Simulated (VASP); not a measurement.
# Ag3Sb (P-6m2) in VASP: a series of runs, part 2 of 2

VASP 6.6.1. Earlier steps stand in the parts before.

**4. Single point, PBEsol (strained)**

Input file INCAR:

```
SYSTEM = Ag3Sb
ALGO = Fast
EDIFF = 1E-6
ENCUT = 520
GGA = PS
ISIF = 2
ISMEAR = 0
LASPH = .True.
LCHARG = .False.
LREAL = .False.
LWAVE = .False.
NBANDS = 27
NELM = 80
PREC = Accurate
SIGMA = 0.1
```

Input file KPOINTS:

```
k-points
0
Gamma
  15 15 6
  0 0 0
```

Input file POSCAR:

```
Ag3Sb
1.0
    3.2262035932      0.0000000000      0.0000000000
   -1.6131017966      2.7939742694      0.0000000000
    0.0000000000      0.0000000000     10.4464416260
Ag Sb
3 1
Direct
    0.0000000000      0.0000000000      0.5000000000
    0.3333333300      0.6666666700      0.2733025308
    0.3333333300      0.6666666700      0.7266974692
    0.0000000000      0.0000000000      0.0000000000
```

Potentials or basis: VASP PAW PBE potentials, release 64 (Ag, Sb).

Run with:

```sh
cat potpaw_PBE.64/Ag/POTCAR potpaw_PBE.64/Sb/POTCAR > POTCAR
mpirun -np 1 vasp_std > vasp.out
```

OUTCAR:

```text
SYSTEM = Ag3Sb
   EDIFF = 1E-6
   ENCUT = 520
   GGA = PS
   ISIF = 2
   ISMEAR = 0
   LASPH = .True.
   LREAL = .False.
   NELM = 80
   PREC = Accurate

 ion  position               nearest neighbor table
   1  0.000  0.000  0.500-   2 3.01   3 3.01   2 3.01   3 3.01   2 3.01   3 3.01
   2  0.333  0.667  0.273-   1 3.01   1 3.01   1 3.01   4 3.41   4 3.41   4 3.41
   3  0.333  0.667  0.727-   1 3.01   1 3.01   1 3.01   4 3.41   4 3.41   4 3.41
   4  0.000  0.000  0.000-   2 3.41   3 3.41   2 3.41   3 3.41   2 3.41   3 3.41

  LATTYP: Found a hexagonal cell.
 ALAT       =     3.2262035932
 C/A-ratio  =     3.2379982615

  Lattice vectors:

 A1 = (   3.2262035932,   0.0000000000,   0.0000000000)
 A2 = (  -1.6131017966,   2.7939742694,   0.0000000000)
 A3 = (   0.0000000000,   0.0000000000,  10.4464416260)

Analysis of symmetry for initial positions (statically):
=====================================================================
 Subroutine PRICEL returns:
 Original cell was already a primitive cell.

 Routine SETGRP: Setting up the symmetry group for a
 hexagonal supercell.

 Subroutine GETGRP returns: Found 12 space group operations
 (whereof 12 operations were pure point group operations)
 out of a pool of 24 trial point group operations.

The static configuration has the point symmetry D_3h.

Analysis of symmetry for dynamics (positions and initial velocities):
=====================================================================
 Subroutine PRICEL returns:
 Original cell was already a primitive cell.

 Routine SETGRP: Setting up the symmetry group for a
 hexagonal supercell.

 Subroutine GETGRP returns: Found 12 space group operations
 (whereof 12 operations were pure point group operations)
 out of a pool of 24 trial point group operations.

The dynamic configuration has the point symmetry D_3h.

 Subroutine INISYM returns: Found 12 space group operations
 (whereof 12 operations are pure point group operations),
 and found     1 'primitive' translations

----------------------------------------------------------------------------------------

                                     Primitive cell

  volume of cell :      94.1635

  direct lattice vectors                    reciprocal lattice vectors
     3.226203593  0.000000000  0.000000000     0.309961839  0.178956551  0.000000000
    -1.613101797  2.793974269  0.000000000     0.000000000  0.357913103  0.000000000
     0.000000000  0.000000000 10.446441626     0.000000000  0.000000000  0.095726376

  length of vectors
     3.226203593  3.226203593 10.446441626     0.357913103  0.357913103  0.095726376

  position of ions in fractional coordinates (direct lattice)
     0.000000000  0.000000000  0.500000000
     0.333333330  0.666666670  0.273302531
     0.333333330  0.666666670  0.726697469
     0.000000000  0.000000000  0.000000000

  ion indices of the primitive-cell ions
   primitive index   ion index
                 1           1
                 2           2
                 3           3
                 4           4

----------------------------------------------------------------------------------------

 KPOINTS: k-points

Automatic generation of k-mesh.
 Grid dimensions read from file:
 generate k-points for:   15   15    6

 Generating k-lattice:

  Cartesian coordinates                     Fractional coordinates (reciprocal lattice)
     0.020664123  0.011930437  0.000000000     0.066666667 -0.000000000  0.000000000
     0.000000000  0.023860874  0.000000000     0.000000000  0.066666667  0.000000000
     0.000000000  0.000000000  0.015954396     0.000000000  0.000000000  0.166666667

  Length of vectors
     0.023860874  0.023860874  0.015954396

  Shift w.r.t. Gamma in fractional coordinates (k-lattice)
     0.000000000  0.000000000  0.000000000

 Subroutine IBZKPT returns following result:
 ===========================================

 Found    108 irreducible k-points:

 Following reciprocal coordinates:
            Coordinates               Weight
  0.000000  0.000000  0.000000      1.000000
  0.066667  0.000000  0.000000      6.000000
  0.133333  0.000000  0.000000      6.000000
  0.200000  0.000000  0.000000      6.000000
  0.266667  0.000000  0.000000      6.000000
  0.333333  0.000000  0.000000      6.000000
[... 16 lines left out ...]
  0.333333  0.200000  0.000000     12.000000
  0.400000  0.200000  0.000000      6.000000
 [... further k-points ...]
   k-points           NKPTS =    108   k-points in BZ     NKDIM =    108   number of bands    NBANDS=     27
   number of dos      NEDOS =    301   number of ions     NIONS =      4
   total plane-waves  NPLWV =  46080
   dimension x,y,z NGX =    24 NGY =   24 NGZ =   80
   dimension x,y,z NGXF=    48 NGYF=   48 NGZF=  160
   ions per type =               3   1
   NGX,Y,Z   is equivalent  to a cutoff of  12.37, 12.37, 12.73 a.u.
   NGXF,Y,Z  is equivalent  to a cutoff of  24.73, 24.73, 25.46 a.u.
 SYSTEM =  Ag3Sb
   PREC   = accura    normal or accurate (medium, high low for compatibility)
   ISTART =      0    job   : 0-new  1-cont  2-samecut
   ICHARG =      2    charge: 1-file 2-atom 10-const
   ISPIN  =      1    spin polarized calculation?
   LNONCOLLINEAR =      F non collinear calculations
   LSORBIT =      F    spin-orbit coupling
   LASPH  =      T    aspherical Exc in radial PAW
   ENCUT  =  520.0 eV  38.22 Ry    6.18 a.u.   6.00  6.00 19.42*2*pi/ulx,y,z
   NELM   =     80;   NELMIN=  2; NELMDL= -5     # of ELM steps
   EDIFF  = 0.1E-05   stopping-criterion for ELM
   LREAL  =      F    real-space projection
   EDIFFG = 0.1E-04   stopping-criterion for IOM
   NSW    =      0    number of steps for IOM
   IBRION =     -1    ionic relax: 0-MD 1-quasi-New 2-CG
   NFREE  =      0    steps in history (QN), initial steepest desc. (CG)
   ISIF   =      2    stress and relaxation
   ISYM   =      2    0-nonsym 1-usesym 2-fastsym
   POTIM  = 0.5000    time-step for ionic-motion
   TEBEG  =    0.0;   TEEND  =   0.0 temperature during run
   PSTRESS=    0.0 pullay stress
   NELECT =      38.0000    total number of electrons
   NUPDOWN=      -1.0000    fix difference up-down
   EMIN   =  10.00;   EMAX   =-10.00  energy-range for DOS
   EFERMI =   0.00;   METHOD = LEGACY
   ISMEAR =     0;   SIGMA  =   0.10  broadening in eV -4-tet -1-fermi 0-gaus
   EFERMI_NEDOS =   21; number of points for ismear=-14 and -15
   IALGO  =     68    algorithm
   IMIX   =      4    mixing-type and parameters
     AMIX     =   0.40;   BMIX     =  1.00
     AMIX_MAG =   1.60;   BMIX_MAG =  1.00
  volume/ion in A,a.u.               =      23.54       158.86
  Fermi-wavevector in a.u.,A,eV,Ry     =   1.209786  2.286164 19.913240  1.463582
  Thomas-Fermi vector in A             =   2.345353
   LORBIT       =      0    0 simple, 1 ext, 2 COOP (PROOUT), +10 PAW based schemes
   GGA     = PS    functional components
   LHFCALC =     F    Hartree Fock is set to
   AEXX    =    0.0000 exact exchange contribution
   IVDW    =     0    specifies the selected vdW correction
   LEPSILON=     F    determine dielectric tensor
   LRPA    =     F    only Hartree local field effects (RPA)
 non-spin polarized calculation
 RMM-DIIS sequential band-by-band and
 Gauss-broadening in eV      SIGMA  =   0.10
  energy-cutoff  :      520.00
  volume of cell :       94.16
 maximum number of plane-waves:      2574
 NGX is ok and might be reduce to    24
   NGX = 11   NGY = 11   NGZ = 39

 number of electron      38.0000014 magnetization

 Free energy of the ion-electron system (eV)
  ---------------------------------------------------
  ext. energy  EPLUGINS =         0.00000000
  ---------------------------------------------------
  free energy    TOTEN  =       -13.21161635 eV

  energy without entropy =      -13.20479644  energy(sigma->0) =      -13.20820639

 E-fermi :   6.0027     XC(G=0): -10.6975

 val. band max:        6.0008332705   @ k =   0.4000   0.2000   0.0000
 cond. band min:       6.0074335052   @ k =   0.3333   0.2000   0.0000
 fundamental gap:      0.0066002347
 Fermi energy:         6.0026658752

 k-point     1 :       0.0000    0.0000    0.0000
  band No.  band energies     occupation
      1      -5.6781      2.00000
      2       0.2383      2.00000
      3       0.5193      2.00000
      4       0.9212      2.00000
      5       1.5187      2.00000
      6       1.8247      2.00000
[... 19 lines left out ...]
     26      16.9719      0.00000
     27      17.1438      0.00000
[... 667 lines left out ...]
      5       1.5487      2.00000
      6       1.5713      2.00000
[... 19 lines left out ...]
     26      11.7483      0.00000
     27      11.8423      0.00000

 [... further k-points ...]
[... 5 lines left out ...]
  --------------------------------------------------------------------------------------
  -------------------------------------------------------------------------------------
  Total       -5.8657112     -5.8657112     -7.1944570      0.0000000      0.0000000      0.0000000
  in kB      -99.8041734    -99.8041734   -122.4125802      0.0000000      0.0000000      0.0000000
  external PRESSURE =    -107.3403090 kB  Pullay stress =       0.0000000 kB

 VOLUME and BASIS-vectors are now :
 -----------------------------------------------------------------------------
  energy-cutoff  :      520.00
  volume of cell :       94.16
      direct lattice vectors                 reciprocal lattice vectors
     3.226203593  0.000000000  0.000000000     0.309961839  0.178956551  0.000000000
    -1.613101797  2.793974269  0.000000000     0.000000000  0.357913103  0.000000000
     0.000000000  0.000000000 10.446441626     0.000000000  0.000000000  0.095726376

 POSITION                                       TOTAL-FORCE (eV/Angst)
 -----------------------------------------------------------------------------------
      0.00000      0.00000      5.22322        -0.000000      0.000000      0.000000
     -0.00000      1.86265      2.85504         0.000000     -0.000000      0.086388
     -0.00000      1.86265      7.59140         0.000000      0.000000     -0.086388
      0.00000      0.00000      0.00000        -0.000000      0.000000      0.000000
 -----------------------------------------------------------------------------------
    total drift:                                0.000011     -0.000006      0.000000

  FREE ENERGIE OF THE ION-ELECTRON SYSTEM (eV)
  ---------------------------------------------------
  free  energy   TOTEN  =       -13.2116163526 eV

  energy  without entropy=      -13.2047964371  energy(sigma->0) =      -13.20820639
```

OSZICAR:

```text
N       E                     dE             d eps       ncg     rms          rms(c)
DAV:   1     0.211513123988E+03    0.21151E+03   -0.17600E+04  5832   0.127E+03
DAV:   2    -0.820444448560E+01   -0.21972E+03   -0.21021E+03  6217   0.277E+02
DAV:   3    -0.139183822593E+02   -0.57139E+01   -0.56533E+01  6701   0.460E+01
DAV:   4    -0.139542277885E+02   -0.35846E-01   -0.35811E-01  6383   0.368E+00
DAV:   5    -0.139545578381E+02   -0.33005E-03   -0.33005E-03  6296   0.398E-01    0.583E+00
RMM:   6    -0.132306468565E+02    0.72391E+00   -0.28160E+00  5851   0.106E+01    0.390E+00
RMM:   7    -0.132186425589E+02    0.12004E-01   -0.79191E-02  6064   0.142E+00    0.246E+00
RMM:   8    -0.132117284872E+02    0.69141E-02   -0.98642E-03  6113   0.529E-01    0.300E-01
RMM:   9    -0.132116037912E+02    0.12470E-03   -0.14589E-03  6366   0.237E-01    0.610E-02
RMM:  10    -0.132116114623E+02   -0.76711E-05   -0.15894E-04  6456   0.763E-02    0.452E-02
RMM:  11    -0.132116176457E+02   -0.61834E-05   -0.43018E-05  6316   0.462E-02    0.798E-03
RMM:  12    -0.132116161618E+02    0.14839E-05   -0.11343E-05  6410   0.210E-02    0.367E-03
RMM:  13    -0.132116163526E+02   -0.19072E-06   -0.20546E-06  4491   0.824E-03
   1 F= -.13211616E+02 E0= -.13208206E+02  d E =-.681992E-02
```

It took 98 s on 1 thread of Intel Xeon 6975P-C (Granite Rapids), shared host; peak memory 0.37 GiB.

Results:

```yaml
Free_energy: -13.2116 eV
Pressure: -10.7 GPa
Largest_force: 0.086 eV/Å
Band_gap_on_the_k_mesh: zero (band 19 reaches 6.62 eV, above the bottom of band 20 at 5.00 eV)
```

Forces in eV/Å, atoms in the order of the input:
```
Ag   0.000  0.000  0.000
Ag   0.000  0.000  0.086
Ag   0.000  0.000 -0.086
Sb   0.000  0.000  0.000
```

Levels at points of the mesh, in eV from the Fermi level:
| k point | band 15 | band 16 | band 17 | band 18 | band 19 | band 20 | band 21 | band 22 | band 23 | band 24 |
| --- | --- | --- | --- | --- | --- | --- | --- | --- | --- | --- |
| (0.00, 0.00, 0.00) | -3.31 | -3.31 | -3.06 | -3.06 | -1.66 | -0.19 | 5.59 | 5.93 | 5.93 | 7.64 |
| (0.00, 0.00, 0.50) | -3.30 | -3.30 | -3.22 | -3.06 | -3.06 | 2.07 | 2.95 | 5.93 | 5.93 | 10.46 |

Caveat: the cell differs from its parent crystal (strained); the PAW data sets were made with another functional, which shifts forces and pressure a little; spin-orbit coupling is left out, which moves the levels of the heavy elements.

**5. Overview**

| cell | further INCAR settings | gap on the mesh (eV) | pressure (GPa) | largest force (eV/Å) |
| --- | --- | --- | --- | --- |
| a = 3.125, b = 3.125, c = 9.847 Å, angles 90.0, 90.0, 120.0°, 4 atoms | ALGO = Fast; EDIFF = 1e-06; NBANDS = 27 | none | -5.0 | 0.82 |
| a = 3.357, b = 3.357, c = 9.404 Å, angles 90.0, 90.0, 120.0°, 4 atoms | ALGO = Fast; EDIFF = 1e-07; NBANDS = 27 | none | -9.1 | 0.30 |
| a = 3.226, b = 3.226, c = 10.446 Å, angles 90.0, 90.0, 120.0°, 4 atoms | ALGO = Fast; EDIFF = 1e-06; NBANDS = 27 | none | -10.7 | 0.09 |

Alike in all rows: task single point; level PBEsol; potentials or basis VASP PAW PBE potentials, release 64 (Ag, Sb); no spin polarisation; k mesh 15 × 15 × 6; cutoff (eV) 520; smearing gaussian 0.1 eV.

Caveats: the PAW data sets were made with another functional, which shifts forces and pressure a little; spin-orbit coupling is left out, which moves the levels of the heavy elements.

Total energies depend on the potentials used, so only differences within one code and one set of settings carry meaning.
